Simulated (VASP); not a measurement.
# YCo2 (Fd-3m) in VASP: relaxation of cell and atoms with r2SCAN

Aim: the relaxation of cell and atoms of YCo2 with r2SCAN.

Everything below comes from runs of VASP 6.6.1. Logs are shortened: lines on timing, memory, paths and dates and some standing lists are left out, and cuts for length are marked.

### Step 1. The cell of the first run

It takes space group Fd-3m (No. 227, cubic). Conventional cell: a = 7.302 Å, b = 7.302 Å, c = 7.302 Å, α = 90.00°, β = 90.00°, γ = 90.00°. Y (site symmetry -43m) has 12 Co at 3.03 Å and 4 Y at 3.16 Å within 4.0 Å. Within 3.4 Å of Co (site symmetry -3m) lie 6 Co at 2.58 Å and 6 Y at 3.03 Å.

### Step 2. Relaxation of cell and atoms, r2SCAN

The input, POSCAR:

```
YCo2
1.0
    0.0000000000      3.6510200000      3.6510200000
    3.6510200000      0.0000000000      3.6510200000
    3.6510200000      3.6510200000      0.0000000000
Y Co
2 4
Direct
    0.0000000000      0.0000000000      0.0000000000
    0.2500000000      0.2500000000      0.2500000000
    0.6250000000      0.6250000000      0.6250000000
    0.1250000000      0.6250000000      0.6250000000
    0.6250000000      0.6250000000      0.1250000000
    0.6250000000      0.1250000000      0.6250000000
```

The input, INCAR.step1:

```
  ALGO = All
  EDIFF = 1E-5
  EDIFFG = -0.005
  ENCUT = 600
  GGA = PE
  GGA_COMPAT = F
  IBRION = 2
  ISEARCH = 1
  ISIF = 3
  ISMEAR = 0
  KPAR = 4
  LASPH = T
  LCHARG = F
  LREAL = F
  LWAVE = T
  NELM = 300
  NELMIN = 4
  NSW = 100
  PREC = Accurate
  SIGMA = 0.001
```

The input, INCAR.step2:

```
  ALGO = All
  EDIFF = 1E-7
  EDIFFG = -0.01
  ENCUT = 600
  GGA_COMPAT = F
  IBRION = 2
  ISEARCH = 1
  ISIF = 3
  ISMEAR = 0
  ISTART = 1
  KPAR = 4
  LASPH = T
  LCHARG = F
  LMIXTAU = T
  LREAL = F
  LWAVE = F
  METAGGA = R2SCAN
  NELM = 300
  NELMIN = 4
  NSW = 60
  PREC = Accurate
  SIGMA = 0.001
```

The input, KPOINTS:

```
k-points
0
Gamma
  4 4 4
```

Potentials or basis: VASP PAW PBE potentials, release 64 (Y_sv, Co).

Launch:

```sh
$ cat potpaw_PBE.64/Y_sv/POTCAR potpaw_PBE.64/Co/POTCAR > POTCAR
$ cp INCAR.step1 INCAR
$ mpirun -np 4 vasp_std > vasp.out
$ cp INCAR.step2 INCAR
$ mpirun -np 4 vasp_std > vasp.out
```

OUTCAR:

```text
EDIFF = 1E-7
   EDIFFG = -0.01
   ENCUT = 600
   IBRION = 2
   ISIF = 3
   ISMEAR = 0
   ISTART = 1
   LASPH = T
   LREAL = F
   METAGGA = R2SCAN
   NELM = 300
   NELMIN = 4
   NSW = 60
   PREC = Accurate

 ion  position               nearest neighbor table
   1  0.000  0.000  0.000-   5 3.03   6 3.03   4 3.03   5 3.03   3 3.03   3 3.03   4 3.03   6 3.03
                             3 3.03   4 3.03   5 3.03   6 3.03   2 3.16   2 3.16   2 3.16   2 3.16
   2  0.250  0.250  0.250-   4 3.03   5 3.03   5 3.03   6 3.03   6 3.03   3 3.03   3 3.03   4 3.03
                             4 3.03   5 3.03   6 3.03   3 3.03   1 3.16   1 3.16   1 3.16   1 3.16
   3  0.625  0.625  0.625-   4 2.58   5 2.58   6 2.58   5 2.58   6 2.58   4 2.58   1 3.03   2 3.03
                             1 3.03   2 3.03   1 3.03   2 3.03
   4  0.125  0.625  0.625-   3 2.58   5 2.58   6 2.58   3 2.58   5 2.58   6 2.58   2 3.03   1 3.03
                             2 3.03   1 3.03   1 3.03   2 3.03
   5  0.625  0.625  0.125-   3 2.58   3 2.58   4 2.58   6 2.58   6 2.58   4 2.58   1 3.03   2 3.03
                             1 3.03   2 3.03   1 3.03   2 3.03
   6  0.625  0.125  0.625-   3 2.58   5 2.58   3 2.58   4 2.58   5 2.58   4 2.58   1 3.03   2 3.03
                             2 3.03   1 3.03   1 3.03   2 3.03

  LATTYP: Found a face centered cubic cell.
 ALAT       =     7.3020400000

  Lattice vectors:

 A1 = (   0.0000000000,   3.6510200000,   3.6510200000)
 A2 = (   3.6510200000,   0.0000000000,   3.6510200000)
 A3 = (   3.6510200000,   3.6510200000,   0.0000000000)

Analysis of symmetry for initial positions (statically):
=====================================================================
 Subroutine PRICEL returns:
 Original cell was already a primitive cell.

 Routine SETGRP: Setting up the symmetry group for a
 face centered cubic supercell.

 Subroutine GETGRP returns: Found 48 space group operations
 (whereof 24 operations were pure point group operations)
 out of a pool of 48 trial point group operations.

The static configuration has the point symmetry T_d .
 The point group associated with its full space group is O_h .

Analysis of symmetry for dynamics (positions and initial velocities):
=====================================================================
 Subroutine PRICEL returns:
 Original cell was already a primitive cell.

 Routine SETGRP: Setting up the symmetry group for a
 face centered cubic supercell.

 Subroutine GETGRP returns: Found 48 space group operations
 (whereof 24 operations were pure point group operations)
 out of a pool of 48 trial point group operations.

The dynamic configuration has the point symmetry T_d .
 The point group associated with its full space group is O_h .

 Subroutine INISYM returns: Found 48 space group operations
 (whereof 24 operations are pure point group operations),
 and found     1 'primitive' translations

[... 81 lines left out ...]
   LSORBIT =      F    spin-orbit coupling
   LASPH  =      T    aspherical Exc in radial PAW
   ENCUT  =  600.0 eV  44.10 Ry    6.64 a.u.  10.31 10.31 10.31*2*pi/ulx,y,z
   NELM   =    300;   NELMIN=  4; NELMDL=  0     # of ELM steps
   EDIFF  = 0.1E-06   stopping-criterion for ELM
   LREAL  =      F    real-space projection
   EDIFFG = -.1E-01   stopping-criterion for IOM
   NSW    =     60    number of steps for IOM
   IBRION =      2    ionic relax: 0-MD 1-quasi-New 2-CG
   NFREE  =      1    steps in history (QN), initial steepest desc. (CG)
   ISIF   =      3    stress and relaxation
   ISYM   =      2    0-nonsym 1-usesym 2-fastsym
   POTIM  = 0.5000    time-step for ionic-motion
   TEBEG  =    0.0;   TEEND  =   0.0 temperature during run
   PSTRESS=    0.0 pullay stress
   NELECT =      58.0000    total number of electrons
   NUPDOWN=      -1.0000    fix difference up-down
   EMIN   =  10.00;   EMAX   =-10.00  energy-range for DOS
   EFERMI =   0.00;   METHOD = LEGACY
   ISMEAR =     0;   SIGMA  =   0.00  broadening in eV -4-tet -1-fermi 0-gaus
   EFERMI_NEDOS =   21; number of points for ismear=-14 and -15
   IALGO  =     58    algorithm
   IMIX   =      4    mixing-type and parameters
     AMIX     =   0.40;   BMIX     =  1.00
     AMIX_MAG =   1.60;   BMIX_MAG =  1.00
  volume/ion in A,a.u.               =      16.22       109.48
  Fermi-wavevector in a.u.,A,eV,Ry     =   1.377611  2.603307 25.821303  1.897812
  Thomas-Fermi vector in A             =   2.502748
   LORBIT       =      0    0 simple, 1 ext, 2 COOP (PROOUT), +10 PAW based schemes
   METAGGA = R2SCAN    functional components
   LHFCALC =     F    Hartree Fock is set to
   AEXX    =    0.0000 exact exchange contribution
   IVDW    =     0    specifies the selected vdW correction
   LEPSILON=     F    determine dielectric tensor
   LRPA    =     F    only Hartree local field effects (RPA)
 conjugate gradient relaxation of ions
 non-spin polarized calculation
 Gauss-broadening in eV      SIGMA  =   0.00
  energy-cutoff  :      600.00
  volume of cell :       97.34
 maximum number of plane-waves:      3287
 NGX is ok and might be reduce to    42
   NGX = 21   NGY = 21   NGZ = 21

--------------------------------------- Ionic step        1  -------------------------------------------

 number of electron      58.0000019 magnetization

 Free energy of the ion-electron system (eV)
  ---------------------------------------------------
  ext. energy  EPLUGINS =         0.00000000
  ---------------------------------------------------
  free energy    TOTEN  =       -92.77026939 eV

  energy without entropy =      -92.77017298  energy(sigma->0) =      -92.77022118

------------------------ aborting loop because EDIFF is reached ----------------------------------------

  FORCE on cell =-STRESS in cart. coord.  units (eV):
  Direction    XX          YY          ZZ          XY          YZ          ZX
  --------------------------------------------------------------------------------------
  -------------------------------------------------------------------------------------
  Total       -7.3540074     -7.3540074     -7.3540074      0.0000000      0.0000000      0.0000000
  in kB     -121.0492254   -121.0492254   -121.0492254      0.0000000      0.0000000      0.0000000
  external PRESSURE =    -121.0492254 kB  Pullay stress =       0.0000000 kB
[... 187 lines left out ...]
--------------------------------------- Ionic step        6  -------------------------------------------

 number of electron      58.0000005 magnetization

 Free energy of the ion-electron system (eV)
  ---------------------------------------------------
  ext. energy  EPLUGINS =         0.00000000
  ---------------------------------------------------
  free energy    TOTEN  =       -93.17192960 eV

  energy without entropy =      -93.17183318  energy(sigma->0) =      -93.17188139

 E-fermi :   7.3620     XC(G=0): -13.2195

 val. band max:        7.3394815489   @ k =   0.2500   0.2500   0.0000
 cond. band min:       7.3627697236   @ k =  -0.2500   0.5000   0.2500
 fundamental gap:      0.0232881747
 Fermi energy:         7.3620072379

 k-point     1 :       0.0000    0.0000    0.0000
  band No.  band energies     occupation
      1     -36.0024      2.00000
      2     -35.7051      2.00000
      3     -15.6682      2.00000
      4     -15.6682      2.00000
      5     -15.6682      2.00000
      6     -15.0549      2.00000
[... 318 lines left out ...]
  FREE ENERGIE OF THE ION-ELECTRON SYSTEM (eV)
  ---------------------------------------------------
  free  energy   TOTEN  =       -93.1719295964 eV

  energy  without entropy=      -93.1718331825  energy(sigma->0) =      -93.17188139

 reached required accuracy - stopping structural energy minimisation
```

Run time: 29 min. Hardware: 4 MPI ranks of AMD EPYC 7R43 (Zen 3), shared host; peak memory 0.32 GiB.

Results:

- Free energy: -93.1719 eV
- Relaxed volume: 14.61 Å³/atom
- Relaxed cell: a = 4.986 Å, b = 4.986 Å, c = 4.986 Å, α = 60.00°, β = 60.00°, γ = 60.00°
- Space group after relaxing (to 0.1 Å): Fd-3m (No. 227)
- Energy gained by relaxing: 66.9 meV/atom
- Ionic steps: 6
- Pressure after relaxing: 0.0 GPa
- Band gap on the k mesh: zero (bands 29 and 30 overlap by 0.47 eV)

The path:
| step | energy change (eV) | largest force (eV/Å) | pressure (GPa) | volume (Å³) |
| --- | --- | --- | --- | --- |
| 1 | 0.0000 | 0.0000 | -12.10 | 97.34 |
| 2 | -0.1481 | 0.0000 | 13.25 | 81.07 |
| 3 | -0.4016 | 0.0000 | -0.14 | 87.72 |
| 4 | -0.4016 | 0.0000 | 0.18 | 87.54 |
| 5 | -0.4016 | 0.0000 | -0.14 | 87.73 |
| 6 | -0.4017 | 0.0000 | 0.02 | 87.63 |

Final structure:
```xyz
6
Lattice="0.0000 3.5255 3.5255 3.5255 0.0000 3.5255 3.5255 3.5255 0.0000" Properties=species:S:1:pos:R:3 pbc="T T T"
Y     0.0000    0.0000    0.0000
Y     1.7627    1.7627    1.7627
Co    4.4068    4.4068    4.4068
Co    4.4068    2.6441    2.6441
Co    2.6441    2.6441    4.4068
Co    2.6441    4.4068    2.6441
```

Levels at points of the mesh, in eV from the Fermi level:
```tsv
k point	band 26	band 27	band 28	band 29	band 30	band 31	band 32	band 33
(0.00, 0.00, 0.00)	-0.32	-0.31	-0.31	0.24	0.24	0.24	0.87	0.87
(0.50, 0.00, 0.00)	-0.40	-0.38	-0.14	-0.14	0.87	1.23	1.23	1.25
(0.50, 0.50, 0.00)	-1.26	-0.31	-0.31	-0.23	-0.23	0.70	0.70	2.19
```

Caveat: the k points lie up to 0.39 Å⁻¹ apart in the final cell; the PAW data sets were made with another functional, which shifts forces and pressure a little; the run has no spin polarisation. Spin polarisation is off, so any magnetic state and its effect on volume and gap are missing.

The gap in the log of VASP goes by the Fermi energy; the results here count the filled bands.